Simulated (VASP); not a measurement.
Here is a VASP 6.6.1 calculation.

The input INCAR:

```
PREC = Accurate ; ENCUT = 520
EDIFF = 1E-6 ; ISMEAR = -1
SIGMA = 0.05 ; LREAL = F
LASPH = T ; NELM = 100
ALGO = Normal ; ISIF = 2
LWAVE = F ; LCHARG = F
GGA = PE ; NBANDS = 20
```

Contents of KPOINTS:

```
Automatic mesh
0
Gamma
  9 9 8
```

Contents of POSCAR:

```
TaRu
1.0
    3.0325094497      0.0000000000      0.0000000000
    0.0000000000      3.0325094497      0.0000000000
    0.0000000000      0.0000000000      3.3662543482
Ta Ru
1 1
Direct
    0.5000000000      0.5000000000      0.5000000000
    0.0000000000      0.0000000000      0.0000000000
```

Potentials or basis: VASP PAW PBE potentials, release 64 (Ta_pv, Ru_pv).

Run with:

```console
$ cat potpaw_PBE.64/Ta_pv/POTCAR potpaw_PBE.64/Ru_pv/POTCAR > POTCAR
$ mpirun -np 1 vasp_std > vasp.out
```

(1) Predict the band gap on the k mesh.

(2) Estimate the pressure.

Answers

(1) none (metal or under the smearing width).

(2) 9.0 GPa.

Time and hardware: the PBE single point behind this (2 atoms in its input) needed 54 s on one MPI rank of AMD EPYC 7R43 (Zen 3). The host was shared with other jobs, which can slow a run.
